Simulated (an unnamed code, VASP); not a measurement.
# RbAu: VASP beside the unnamed code, part 2 of 2

Aim: how closely do two programs agree when they are given the same cell, functional and k mesh? The cell is taken from a series of VASP runs on this material, whose earlier steps may have relaxed, scaled or displaced it; both programs get it as it stands.

VASP 6.6.1 and the unnamed code.

So far: The structure; VASP: relaxation of cell and atoms, r2SCAN with rVV10.

### Step 3. The unnamed code: relaxation of cell and atoms, r2SCAN with rVV10

Level of this step: the unnamed code beside VASP: Kohn-Sham DFT, plane waves, r2SCAN with rVV10 (unnamed code).

The unnamed code runs on its default PAW (the set named soft_2) files.

The same cell, functional, mesh and smearing now go to the unnamed code, which takes its cutoff from its data sets.

The input, input.yaml:

```yaml
crystal:
  lattice:
    - [4.0401212265, 0.0, 0.0]
    - [0.0, 4.0401212265, 0.0]
    - [0.0, 0.0, 4.0401212265]
  atoms:
    - { symbol: Au, position: [0.0, 0.0, 0.0] }
    - { symbol: Rb, position: [0.5, 0.5, 0.5] }
hamiltonian:
  xc: r2scan
  pseudopotentials: { kind: paw }
  dispersion: rvv10
kpoints:
  mp_grid: { grid: [12, 12, 12] }
scf:
  occupations: { method: methfessel_paxton, width: 0.15 }
relax:
  f_tol: 0.01
  max_steps: 60
  cell: { stress_tol: 0.05 }
output:
  forces: true
  stress: true
  write_density: true
  write_potential: true
  elf: true
  volumetric_format: npy
```

Launch:

```console
dft run input.yaml --threads 4 --pin off --max-ram 9216MiB --backend cpu --events-out ev --progress --plain --runs-dir out
```

Numbers of over 12 decimals in the logs are rounded to 6 here.

The program printed:

```text
Engine: dft, aarch64-unknown-linux-gnu
Pseudopotentials: kind: paw
Pseudopotential: Au, paw, valence charge 19, recommended cutoff 500 eV (meta_gga), Au.paw
Pseudopotential: Rb, paw, valence charge 9, recommended cutoff 500 eV (meta_gga), Rb.paw
Functional definition: r2SCAN+rVV10
  parameter k0 = 0.174
  parameter k1 = 0.065
  parameter a1 = 4.9479
  exchange = r2scan_x(k0 = k0, k1 = k1, a1 = a1)
  correlation = r2scan_c + rvv10(11.95, 0.0093)
Crystal: 2 atoms, lattice volume = 65.945 Å³
Basis set: ecut = 500 eV, 1743 PW (Γ), exchange–correlation on 144×144×144 points (64 copies of the dense FFT grid, shifted against one another)
Bands: 18, of which v1, the nominal top of the filled ones, is band 14 counted from 1 (13 counted from 0)
Symmetry: 48 space group operations
Space group: Pm-3m (ITA 221), of the structure as read, at distance tolerance 4.0e-5 Å
k-points: 84 of 1728
Non-local potential: Au, projectors of the file, l = 0: 3, l = 1: 2, l = 2: 2, l = 3: 1
Non-local potential: Rb, projectors of the file, l = 0: 3, l = 1: 2, l = 2: 2
PAW form: soft (Blöchl's): semilocal exchange-correlation on the pseudo side does not see the compensation charge
rVV10 density: all electrons in the spheres
PAW frozen core: Au, regenerated for the run's functional (the file was generated under x = pbe(κ = 0.804, μ = 0.219515), c = pbe(β = 0.066725))
PAW frozen core: Rb, regenerated for the run's functional (the file was generated under x = pbe(κ = 0.804, μ = 0.219515), c = pbe(β = 0.066725))
PAW one-centre angular grid: Au, 590 points (default); XC on 160 Gauss nodes
PAW one-centre angular grid: Rb, 302 points (default); XC on 160 Gauss nodes
Initial density: superposition of atomic densities (neutral atoms: chi_scale 0, normalization atom), corrected by the library's trained network
Initial wavefunctions: pseudopotential atomic-orbital guess
Functional: x = r2scan, c = r2scan + rvv10(b = 11.95, C = 0.0093); τ floored in thin density (d = 2e-4 eV/Å³)
SCF iter   1: F=—  HF=-16437.381012 eV  |F-HF|=—  |Δ(HF+E_count)|=         —  Δρ=7.67e-3  dr2=5.57e-2  dr2_τ=2.28e-2  ethr=1.77e-3  ⟨swp⟩=5.9  Hψ=7894  notcnv=0
preconditioner: auto → Resta (q_TF=auto, 2.365 Å⁻¹)  ε∞=4.6  [insulator: Δε(μ)=0.429 eV  Ē_g=10.224 eV  σ=0.150 eV  W_gap=0.84  n_scr=18 (ndim 8)  ℏωp=19.4 eV  f_vac=0.011  D(μ)=0.01/eV (n_scr^D=0)  ε∞_Penn≈4.6]
SCF iter   2: F=—  HF=-16437.424421 eV  |F-HF|=—  |Δ(HF+E_count)|=   4.34e-2  S|Δr|=    0.00e0  Δρ=2.62e-3  dr2=3.61e-3  dr2_τ=2.12e-3  ethr=1.99e-4  ⟨swp⟩=2.0  Hψ=2962  notcnv=0
SCF iter   3: F=—  HF=-16437.426765 eV  |F-HF|=—  |Δ(HF+E_count)|=   2.34e-3  S|Δr|=    0.00e0  Δρ=1.25e-3  dr2=8.29e-4  dr2_τ=1.31e-4  ethr=1.29e-5  ⟨swp⟩=2.8  Hψ=2243  notcnv=0
SCF iter   4: F=—  HF=-16437.427180 eV  |F-HF|=—  |Δ(HF+E_count)|=   4.15e-4  S|Δr|=    0.00e0  Δρ=2.31e-4  dr2=3.73e-5  dr2_τ=2.22e-6  ethr=2.96e-6  ⟨swp⟩=2.0  Hψ=2685  notcnv=0
SCF iter   5: F=—  HF=-16437.427189 eV  |F-HF|=—  |Δ(HF+E_count)|=   8.52e-6  S|Δr|=    0.00e0  Δρ=4.73e-5  dr2=1.67e-6  dr2_τ=1.67e-7  ethr=1.33e-7  ⟨swp⟩=3.0  Hψ=2848  notcnv=0
SCF iter   6: F=-16437.427189 eV  HF=-16437.427189 eV  |F-HF|=2.08e-8  |Δ(HF+E_count)|=   6.25e-7  S|Δr|=    0.00e0  Δρ=8.29e-6  dr2=5.61e-8  dr2_τ=8.95e-9  ethr=3.57e-10  ⟨swp⟩=8.0  Hψ=11026  notcnv=0
SCF 1 converged in 6 iterations: F = -16437.427189 eV  dr2 = 5.61e-8
  greatest PAW one-centre occupation: 1.002 electrons in one spin orbital (limit 2), on the Au atom at site 0 (counted from 0), in its partial waves of l = 0
relax step   1: F+E_penalty+E_count = -16437.42718929 eV  Δ(F+E_penalty+E_count) = +0.000e0 eV  max|allowed force component| = 3.616e-31 eV/Å  Δτ_max = 0.0000 Å  P = -0.161 GPa  Ω = 65.945 Å³  (6 SCF iters, dr2 threshold 1.00e-7 eV, accepted)
[...]
relax step   2: F+E_penalty+E_count = -16437.42745926 eV  Δ(F+E_penalty+E_count) = -2.700e-4 eV  max|allowed force component| = 8.217e-32 eV/Å  Δτ_max = 0.0000 Å  P = -0.087 GPa  Ω = 65.680 Å³  energy of the carried Pulay correction = +6.438e-5 eV  (5 SCF iters, dr2 threshold 6.48e-8 eV, accepted)
[...]
relax step   3: F+E_penalty+E_count = -16437.42761724 eV  Δ(F+E_penalty+E_count) = -1.580e-4 eV  max|allowed force component| = 4.109e-31 eV/Å  Δτ_max = 0.0000 Å  P = +0.002 GPa  Ω = 65.371 Å³  energy of the carried Pulay correction = +1.397e-4 eV  (5 SCF iters, dr2 threshold 1.89e-8 eV, accepted)
[...]
relax step   4: F+E_penalty+E_count = -16437.42747997 eV  Δ(F+E_penalty+E_count) = +1.373e-4 eV  max|allowed force component| = 1.233e-30 eV/Å  Δτ_max = 0.0000 Å  P = +0.000 GPa  Ω = 65.371 Å³  stress off target by 3.34e-5 GPa  SCF on the basis re-selected at this cell (its energy is not comparable with the rows above)  (5 SCF iters)
basis re-selected at this cell: Δ(F+E_penalty+E_count) = +1.373e-4 eV, ΔP = -0.002 GPa vs the last step (what re-selecting the basis moved, of the pressure what is left beyond the Pulay correction that the steps carried, after the strain that the cell walked since its last selection, with what the two solves' SCF thresholds leave and, on support functions, any second-order correction that the steps lacked; it is no m [...]
SCF converged after 5 iterations
Stability not checked: this state was not tested for a lower state beside it, because cold or Methfessel-Paxton smearing, or corrected tetrahedra, fill the levels in a way that the test cannot read (fill_not_monotonic; see scf.lower_state_search)
Free energy (F): -16437.427480 eV
Harris-Foulkes:  -16437.427480 eV  (|F-HF|=2.18e-11)
Internal energy: -16437.427602 eV  (E = F + TS)
E sigma→0 (E₀):  -16437.427511 eV
Entropy (-TS):   0.000122 eV (0.061 meV/atom)
Fermi energy:    8.029397 eV
Step filling:    the computed levels leave a gap of 0.3446 eV = 2.3 smearing widths at the electron count; against every level under it full and every level over it empty, smearing changes F+E_penalty+E_count by +0.038 meV and its σ→0 estimate by +7.70e-3 meV
--- Per-component energies (eV) ---
  E_band       = -498.645975
  E_kinetic    = 802.611085
  E_local      = -3394.737467  (includes V_loc(G=0)·N_el)
  E_nonlocal   = 246.352737
  E_hartree    = 1345.503884
  E_xc         = -338.756810
  E_vxc        = -459.251604  (∫ρ·V_xc dr)
  E_paw        = -12366.490943  (= ΣΔE_a)
  E_vpaw       = -414.882688  (= ΣTr[D̂ρ^β])
  E_aug_tail   = 0.000533  (compensation charges beyond the density's cutoff)
  E_vtau       = 30.253704  (kinetic-family band-sum trace: ∫τ·v_τ [+ j·A + Jᵃ·Aᵃ] dr)
  E_ewald      = -2731.587370
  E_core_change = -0.323251  (= ΣΔE_core)
  E_smearing   = 0.000122  (= −TS)
  E_closure    = 0.000000  (closes the sum)
  Σ components = -16437.427480   (vs F -16437.427480, Δ=0.00e0)
--- Forces (eV/Å), atoms counted from 1 ---
  atom   1  Au    -0.00000000    -0.00000000     0.00000000
  atom   2  Rb    -0.00000000    -0.00000000     0.00000000
  max |Σ_I F_I| component: 2.79e-30 eV/Å
--- Stress (GPa, compression-positive) ---
        0.000033      -0.000000       0.000000
       -0.000000       0.000033      -0.000000
        0.000000      -0.000000       0.000033
  P = ⅓ Tr σ = 0.0000 GPa (0.000 kbar)
--- Band table (eV; the first three rows and the last of 84) ---
  k-point 0: bands = [... 10 lower, 4.3559, 4.9234, 4.9234, 4.9234, 12.7043, 12.7043, 14.5691, 14.5691]
  k-point 1: bands = [... 10 lower, 4.3888, 4.9189, 4.9189, 4.9260, 12.4917, 12.6979, 14.3989, 14.4064]
  k-point 2: bands = [... 10 lower, 4.4883, 4.9066, 4.9066, 4.9332, 11.7293, 12.6799, 14.0330, 14.0330]
  k-point 83: bands = [... 10 lower, 4.7524, 5.2189, 5.2189, 7.7543, 9.4600, 9.4600, 9.4600, 16.6994]
--- Relaxed structure (3 steps of the walk, 3 accepted, 1 SCFs on fresh bases) ---
  F+E_penalty+E_count = -16437.42747997 eV   max|allowed force component| = 1.233e-30 eV/Å   (the final SCF, on the basis selected at the relaxed cell)
  cell:  # Å, volume = 65.3712 Å³
    - [4.028365, 0, 0]
    - [0, 4.028365, 0]
    - [0, 0, 4.028365]
  atoms:
    - { symbol: Au, position: [0, 0, 0] }
    - { symbol: Rb, position: [0.5, 0.5, 0.5] }
```

The job ended after 12 s (4 threads of Arm Neoverse V2, shared host; peak memory 0.67 GiB).

### Step 4. Comparison

Known differences besides the potentials themselves: VASP keeps PBE cores, the unnamed code makes them for the functional; both relaxations stop at a tolerance, which leaves soft axes loose, and VASP keeps its plane-wave basis; the data sets hold 28 valence electrons in the unnamed code (default PAW (the set named soft_2) files) and 20 in VASP; the cutoff is 500 eV in the unnamed code and 450 eV in VASP; the unnamed code adds a Pulay correction to the stress that steers its cell, VASP none. Total energies have different zeros and are not compared.

Both answers:

| quantity | unnamed code | VASP | difference |
| --- | --- | --- | --- |
| volume (Å³) | 65.37 | 65.95 | -0.87 % |
| edge a after relaxation, in the typed setting (Å) | 4.028 | 4.040 | -0.29 % |

The walks stopped with 0.00 GPa left in the unnamed code and 0.02 GPa in VASP; each walk ends within a tolerance, so the volume difference is uncertain by about these residues over the bulk modulus, most in soft cells.

### Step 5. Results

- difference in volume (relaxation of cell and atoms, r2SCAN with rVV10): -0.87 %

The difference in volume is -0.87 % (relaxation of cell and atoms, r2SCAN with rVV10), within the 1.2 % picked in this series as the mark of a large difference, as far as the stopping tolerances let one tell. 1 further run of this series is not shown here. Such differences can come from data sets, numerical settings and the points named under the comparisons, not from the functional's error against experiment.

[Lines on the potential files, build, host, timing and source positions are cut from VASP's logs without a mark.]

[Logs are printed without paths, hosts, clocks, repeated set-up lines and the standing remarks that a program may print on its own settings, such as how far it seeks lower states.]

[Hosts, paths, dates, database ids (printed as entryN), source tags and the programs' standing remarks are cut or masked in the printed files.]
